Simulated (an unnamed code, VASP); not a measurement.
# Cross-check of K2WO4 (C2/m) between VASP and the unnamed code, part 2 of 3

Aim: how closely do two programs agree when they are given the same cell, functional and k mesh? Of the first pair: The structure shown is the start of the unnamed-code relaxation below; VASP solves that cell, so the two are compared at the walk's first step.

VASP 6.6.1 and the unnamed code.

So far: Set-up; the unnamed code: relaxation, HSE06.

## Step 3: VASP: single point, HSE06, start cell, pair 1

Level of this step: HSE06, no spin polarisation; plane waves and PAW (K_sv, W, O) (VASP).

The same cell, functional and mesh now go to VASP, with its own data sets.

Lines of VASP's logs that name or quote its potential files are left out.

The run reads the wave functions of an earlier VASP run, which isn't shown here.

Contents of INCAR:

```
SYSTEM = K2WO4
PREC = Accurate
ENCUT = 520
EDIFF = 1E-06
NELM = 100
ISMEAR = 0
SIGMA = 0.01
LREAL = Auto
ALGO = Normal
LHFCALC = .TRUE.
AEXX = 0.25
GGA = PE
HFSCREEN = 0.208
LASPH = .TRUE.
NBANDS = 115
PRECFOCK = Fast
LORBIT = 11
LWAVE = .FALSE.
LCHARG = .FALSE.
ISIF = 2
```

Contents of POSCAR:

```
K2WO4
1.0
   -3.2750085100      6.1012330400      6.7678112800
    9.0509737600      0.0000000000      6.7447405700
    6.1629911350      3.0506165200     -0.0115353550
K W O
8 4 16
Direct
    0.1374930617      0.6288599474      0.7250140340
    0.6374929943      0.1288599623      0.7250139982
    0.3625070304      0.8711399396      0.2749860965
    0.8625070174      0.3711400481      0.2749859522
    0.2039200360      0.0477909348      0.5921600853
    0.7039199823      0.5477909997      0.5921600223
    0.2960800020      0.4522089429      0.4078401533
    0.7960799887      0.9522089671      0.4078400094
    0.4746100261      0.2990239072      0.0507801051
    0.9746099724      0.7990239721      0.0507800420
    0.0253900523      0.2009759299      0.9492200527
    0.5253899986      0.7009759948      0.9492199897
    0.4144579941      0.5109720004      0.6937860524
    0.9144579267      0.0109720152      0.6937860166
    0.3468929832      0.7276759640      0.8289160741
    0.8468929702      0.2276760725      0.8289159297
    0.0855419756      0.9890280094      0.3062139951
    0.5855419902      0.4890279423      0.3062141233
    0.1531069865      0.7723240457      0.1710839734
    0.6531070011      0.2723239787      0.1710841016
    0.1372750682      0.2246830034      0.7254500210
    0.6372749602      0.7246829747      0.7254500665
    0.3627250241      0.2753169679      0.2745501091
    0.8627250109      0.7753169921      0.2745499651
    0.4741890562      0.1404539471      0.0516220449
    0.9741890025      0.6404540120      0.0516219819
    0.0258110765      0.3595459835      0.9483780043
    0.5258110228      0.8595460484      0.9483779412
```

Contents of KPOINTS:

```
Automatic mesh
0
Gamma
1 1 2
0 0 0
```

Potentials, in the order of the species: K_sv, W and O (PBE family, release 64).

Started as:

```
$ export OMP_NUM_THREADS=4
$ mpirun -np 1 vasp_std
```

Numbers of over 12 decimals in the logs are rounded to 6 here.

The log of the run:

```text
[banner, memory and clock lines left out]
running    1 mpi-ranks, on    1 nodes
 distrk:  each k-point on    1 cores,    1 groups
 distr:  one band on    1 cores,    1 groups
 Offloading initialized ...    1 GPUs detected
 POSCAR found type information on POSCAR K W O
 POSCAR found :  3 types and      28 ions
 LDA part: xc-table for (Slater+PW92), standard interpolation
|                                                                             |
|           W    W    AA    RRRRR   N    N  II  N    N   GGGG   !!!           |
|           W    W   A  A   R    R  NN   N  II  NN   N  G    G  !!!           |
|           W    W  A    A  R    R  N N  N  II  N N  N  G       !!!           |
|           W WW W  AAAAAA  RRRRR   N  N N  II  N  N N  G  GGG   !            |
|           WW  WW  A    A  R   R   N   NN  II  N   NN  G    G                |
|           W    W  A    A  R    R  N    N  II  N    N   GGGG   !!!           |
|                                                                             |
|     Your reciprocal lattice and k-lattice belong to different lattice       |
|     classes:                                                                |
|                                                                             |
|        The reciprocal lattice is triclinic,                                 |
|        whereas your k-lattice is base-centered monoclinic.                  |
|                                                                             |
|     Results are often still useful ...                                      |
|                                                                             |

 found WAVECAR, reading the header
 POSCAR, INCAR and KPOINTS ok, starting setup
 FFT: planning ... GRIDC
 FFT: planning ... GRID_SOFT
 FFT: planning ... GRID
 reading WAVECAR
 the WAVECAR file was read successfully
 initial charge from wavefunction
 entering main loop
       N       E                     dE             d eps       ncg     rms          rms(c)
DAV:   1    -0.242334884948E+03   -0.24233E+03   -0.70767E+00   512   0.131E+01    0.272E+01
DAV:   2    -0.242200199131E+03    0.13469E+00   -0.52553E-01   536   0.229E+00    0.141E+01
DAV:   3    -0.242212458917E+03   -0.12260E-01   -0.13251E-01   632   0.920E-01    0.782E+00
DAV:   4    -0.242206187957E+03    0.62710E-02   -0.20941E-02   600   0.500E-01    0.522E+00
DAV:   5    -0.242206091761E+03    0.96196E-04   -0.53769E-03   608   0.226E-01    0.327E+00
DAV:   6    -0.242205452482E+03    0.63928E-03   -0.91223E-04   616   0.960E-02    0.183E+00
DAV:   7    -0.242205362142E+03    0.90340E-04   -0.33558E-04   584   0.464E-02    0.109E+00
DAV:   8    -0.242205318457E+03    0.43684E-04   -0.54131E-05   536   0.273E-02    0.679E-01
DAV:   9    -0.242205312109E+03    0.63484E-05   -0.20378E-05   488   0.160E-02    0.411E-01
DAV:  10    -0.242205311308E+03    0.80062E-06   -0.62473E-06   464   0.799E-03
   1 F= -.24220531E+03 E0= -.24220531E+03  d E =-.135478E-63
```

Parts of OUTCAR (step 3):

```text
ion  position               nearest neighbor table
   1  0.137  0.629  0.725-  27 2.67  15 2.76  17 2.76  26 2.85   3 3.43   7 3.70   8 3.70
   2  0.637  0.129  0.725-  28 2.67  16 2.76  18 2.76  25 2.85   4 3.43   7 3.70   8 3.70
   3  0.363  0.871  0.275-  25 2.67  19 2.76  13 2.76  28 2.85   1 3.43   6 3.70   5 3.70
   4  0.863  0.371  0.275-  26 2.67  20 2.76  14 2.76  27 2.85   2 3.43   6 3.70   5 3.70
   5  0.204  0.048  0.592-  23 2.65  21 2.74  17 2.76  15 2.76  10 3.50  12 3.65  11 3.65   3 3.70
                             4 3.70
   6  0.704  0.548  0.592-  24 2.65  22 2.74  18 2.76  16 2.76   9 3.50  12 3.65  11 3.65   3 3.70
                             4 3.70
   7  0.296  0.452  0.408-  21 2.65  23 2.74  13 2.76  19 2.76  12 3.50   9 3.65  10 3.65   2 3.70
                             1 3.70
   8  0.796  0.952  0.408-  22 2.65  24 2.74  14 2.76  20 2.76  11 3.50   9 3.65  10 3.65   2 3.70
                             1 3.70
   9  0.475  0.299  0.051-  13 1.78  20 1.78  23 1.79  25 1.79   6 3.50   8 3.65   7 3.65
  10  0.975  0.799  0.051-  14 1.78  19 1.78  24 1.79  26 1.79   5 3.50   8 3.65   7 3.65
  11  0.025  0.201  0.949-  17 1.78  16 1.78  21 1.79  27 1.79   8 3.50   5 3.65   6 3.65
  12  0.525  0.701  0.949-  18 1.78  15 1.78  22 1.79  28 1.79   7 3.50   5 3.65   6 3.65
  13  0.414  0.511  0.694-   9 1.78   3 2.76   7 2.76
  14  0.914  0.011  0.694-  10 1.78   4 2.76   8 2.76
  15  0.347  0.728  0.829-  12 1.78   1 2.76   5 2.76
  16  0.847  0.228  0.829-  11 1.78   2 2.76   6 2.76
  17  0.086  0.989  0.306-  11 1.78   1 2.76   5 2.76
  18  0.586  0.489  0.306-  12 1.78   2 2.76   6 2.76
  19  0.153  0.772  0.171-  10 1.78   3 2.76   7 2.76
  20  0.653  0.272  0.171-   9 1.78   4 2.76   8 2.76
  21  0.137  0.225  0.725-  11 1.79   7 2.65   5 2.74
  22  0.637  0.725  0.725-  12 1.79   8 2.65   6 2.74
  23  0.363  0.275  0.275-   9 1.79   5 2.65   7 2.74
  24  0.863  0.775  0.275-  10 1.79   6 2.65   8 2.74
  25  0.474  0.140  0.052-   9 1.79   3 2.67   2 2.85
  26  0.974  0.640  0.052-  10 1.79   4 2.67   1 2.85
  27  0.026  0.360  0.948-  11 1.79   1 2.67   4 2.85
  28  0.526  0.860  0.948-  12 1.79   2 2.67   3 2.85

  LATTYP: Found a triclinic cell.
 ALAT       =     9.6826646576
 B/A-ratio  =     0.8216488931
 C/A-ratio  =     1.7572543905
 COS(alpha) =     0.0060996122
 COS(beta)  =     0.5890926232
 COS(gamma) =     0.7124174112

 Subroutine GETGRP returns: Found  2 space group operations
 (whereof  2 operations were pure point group operations)

The static configuration has the point symmetry S_2 .

 Found      2 irreducible k-points:

   k-points           NKPTS =      2   k-points in BZ     NKDIM =      2   number of bands    NBANDS=    115

   dimension x,y,z NGX =    72 NGY =   84 NGZ =   54
   dimension x,y,z NGXF=   144 NGYF=  168 NGZF=  108

   ENCUT  =  520.0 eV  38.22 Ry    6.18 a.u.  18.00 20.99 12.79*2*pi/ulx,y,z

   NELECT =     192.0000    total number of electrons

 k-points in reciprocal lattice and weights: Automatic mesh
   0.00000000  0.00000000  0.00000000       0.500
   0.00000000  0.00000000  0.50000000       0.500

  exchange ACFDT corr.  =         0.00000000  see jH, gK, PRB 81, 115126

 average (electrostatic) potential at core
       1 -30.6882       2 -30.6882       3 -30.6882       4 -30.6882       5 -30.6286
       6 -30.6286       7 -30.6286       8 -30.6286       9 -41.7776      10 -41.7776
      11 -41.7776      12 -41.7776      13 -68.0550      14 -68.0550      15 -68.0549
      16 -68.0549      17 -68.0550      18 -68.0550      19 -68.0549      20 -68.0549
      21 -68.0020      22 -68.0020      23 -68.0020      24 -68.0020      25 -68.0352
      26 -68.0352      27 -68.0352      28 -68.0352

 E-fermi :  -2.1501

 k-point     1 :       0.0000    0.0000    0.0000
  band No.  band energies     occupation
    ...
     92      -2.4315      2.00000
     93      -2.4239      2.00000
     94      -2.3604      2.00000
     95      -2.3016      2.00000
     96      -2.2879      2.00000
     97       4.1422      0.00000
     98       4.4368      0.00000
     99       4.5753      0.00000
    100       4.6528      0.00000
    101       4.6946      0.00000
    ...

 k-point     2 :       0.0000    0.0000    0.5000
  band No.  band energies     occupation
    ...
     92      -2.4319      2.00000
     93      -2.4315      2.00000
     94      -2.3234      2.00000
     95      -2.3016      2.00000
     96      -2.2689      2.00000
     97       4.6528      0.00000
     98       4.6642      0.00000
     99       4.6665      0.00000
    100       4.7601      0.00000
    101       4.7661      0.00000
    ...

  Total        1.6886811      1.1850061      1.7700278     -0.0145717      0.0425833      0.3238456
  in kB        5.3206462      3.7336818      5.5769509     -0.0459120      0.1341703      1.0203629
  external PRESSURE =       4.8770930 kB  Pullay stress =       0.0000000 kB

  energy-cutoff  :      520.00
  volume of cell :      508.50
      direct lattice vectors                 reciprocal lattice vectors
    -3.275008510  6.101233040  6.767811280    -0.040463087  0.081950648  0.054298654
     9.050973760  0.000000000  6.744740570     0.040739899 -0.081950648  0.093593555
     6.162991135  3.050616520 -0.011535355     0.080926174  0.163901296 -0.108597309

 POSITION                                       TOTAL-FORCE (eV/Angst)
 -----------------------------------------------------------------------------------
      9.70976      3.05062      5.16366         0.023439      0.003962     -0.015836
      3.54677      6.10123      5.17520         0.023439      0.003962     -0.015836
      8.39219      3.05062      8.32582        -0.023439     -0.003962      0.015836
      2.22920      6.10123      8.33736        -0.023439     -0.003962      0.015836
      3.41419      3.05062      1.69560         0.026099     -0.000388      0.028135
      6.30217      6.10123      8.45187         0.026099     -0.000388      0.028135
      5.63678      3.05062      5.04914        -0.026099      0.000388     -0.028135
      8.52476      6.10123     11.80542        -0.026099      0.000388     -0.028135
      1.46506      3.05062      5.22832        -0.021498     -0.007334      0.010582
      4.35305      6.10123     11.98460        -0.021498     -0.007334      0.010582
      7.58591      3.05062      1.51642         0.021498      0.007334     -0.010582
     10.47389      6.10123      8.27269         0.021498      0.007334     -0.010582
      7.54324      4.64518      6.24334         0.007771      0.232690     -0.155283
      1.38025      7.69580      6.25488         0.007771      0.232690     -0.155283
     10.55870      4.64518      7.24613        -0.009898      0.228001      0.155245
      4.39571      7.69580      7.25767        -0.009898      0.228001      0.155245
     10.55871      1.45605      7.24614        -0.007771     -0.232690      0.155283
      4.39572      4.50667      7.25767        -0.007771     -0.232690      0.155283
      7.54325      1.45605      6.24335         0.009898     -0.228001     -0.155245
      1.38026      4.50667      6.25489         0.009898     -0.228001     -0.155245
      6.05496      3.05062      2.43611         0.224170     -0.002203     -0.129202
      8.94295      6.10123      9.19239         0.224170     -0.002203     -0.129202
      2.99601      3.05062      4.30863        -0.224170      0.002203      0.129202
      5.88399      6.10123     11.06491        -0.224170      0.002203      0.129202
      0.03642      3.05062      4.15595         0.213678     -0.000724      0.142789
      2.92440      6.10123     10.91223         0.213678     -0.000724      0.142789
      9.01456      3.05062      2.58879        -0.213678      0.000724     -0.142789
     11.90254      6.10123      9.34506        -0.213678      0.000724     -0.142789
 -----------------------------------------------------------------------------------
    total drift:                                0.000045      0.000009      0.000064

  FREE ENERGIE OF THE ION-ELECTRON SYSTEM (eV)
  ---------------------------------------------------
  free  energy   TOTEN  =      -242.2053113083 eV

  energy  without entropy=     -242.2053113083  energy(sigma->0) =     -242.20531131

 total charge
# of ion       s       p       d       tot
------------------------------------------
    1        1.956   5.632   0.021   7.610
    2        1.956   5.632   0.021   7.610
    3        1.956   5.632   0.021   7.610
    4        1.956   5.632   0.021   7.610
    5        1.957   5.634   0.025   7.616
    6        1.957   5.634   0.025   7.616
    7        1.957   5.634   0.025   7.616
    8        1.957   5.634   0.025   7.616
    9        0.966   1.073   4.861   6.899
   10        0.966   1.073   4.861   6.899
   11        0.966   1.073   4.861   6.899
   12        0.966   1.073   4.861   6.899
   13        1.581   3.466   0.000   5.046
   14        1.581   3.466   0.000   5.046
   15        1.581   3.466   0.000   5.046
   16        1.581   3.466   0.000   5.046
   17        1.581   3.466   0.000   5.046
   18        1.581   3.466   0.000   5.046
   19        1.581   3.466   0.000   5.046
   20        1.581   3.466   0.000   5.046
   21        1.580   3.465   0.000   5.044
   22        1.580   3.465   0.000   5.044
   23        1.580   3.465   0.000   5.044
   24        1.580   3.465   0.000   5.044
   25        1.579   3.460   0.000   5.039
   26        1.579   3.460   0.000   5.039
   27        1.579   3.460   0.000   5.039
   28        1.579   3.460   0.000   5.039
--------------------------------------------------
tot         44.798 104.781  19.628 169.206
```

This run has no spin polarisation, so a moment on W, if there is one, isn't seen. The data set W keeps the semicore shell frozen, which is cheaper and a little less accurate.

## Step 4: Side by side

Known differences besides the potentials themselves: exact exchange at q = 0 is treated differently, which shows on coarse meshes; VASP keeps PBE cores, the unnamed code makes them for the functional; fixed occupations in the unnamed code, narrow Gaussian smearing in VASP; the data sets hold 224 valence electrons in the unnamed code (on its PAW soft_1 files) and 192 in VASP; the cutoff is 420 eV in the unnamed code and 520 eV in VASP (PREC = Accurate, projectors in real space); VASP takes a coarser grid for exact exchange (PRECFOCK = Fast). Total energies have different zeros and are not compared.

Forces on 7 of the 28 atoms, those with the largest forces and the largest differences (eV/Å; atoms numbered as in POSCAR):

```
atom        unnamed x, y, z           VASP x, y, z
 O14   0.025, 0.548, -0.387   0.008, 0.233, -0.155
 O15   -0.025, 0.548, 0.387   -0.010, 0.228, 0.155
 O16   -0.025, 0.548, 0.387   -0.010, 0.228, 0.155
 O17  -0.025, -0.548, 0.387  -0.008, -0.233, 0.155
 O18  -0.025, -0.548, 0.387  -0.008, -0.233, 0.155
 O19  0.025, -0.548, -0.387  0.010, -0.228, -0.155
 O20  0.025, -0.548, -0.387  0.010, -0.228, -0.155
```

The forces differ by 170 meV/Å r.m.s., which is 144.6 % of the r.m.s. force of 0.118 eV/Å (both taken over all components).

## Step 5: unnamed code: relaxation, HSE06

This run makes the geometry at which the two programs are then compared.

The structure compared here is the end of the unnamed-code relaxation.

This is the run of step 2 again, met here at its other cell.

[end of part 2 of 3]

[Lines on the potential files, build, host, timing and source positions are cut from VASP's logs without a mark.]

[Logs are printed without paths, hosts, clocks, repeated set-up lines and the standing remarks that a program may print on its own settings, such as how far it seeks lower states.]

[Hosts, paths, dates, database ids (printed as entryN), source tags and the programs' standing remarks are cut or masked in the printed files.]

[VASP runs that did not converge can be left out without a line of their own.]
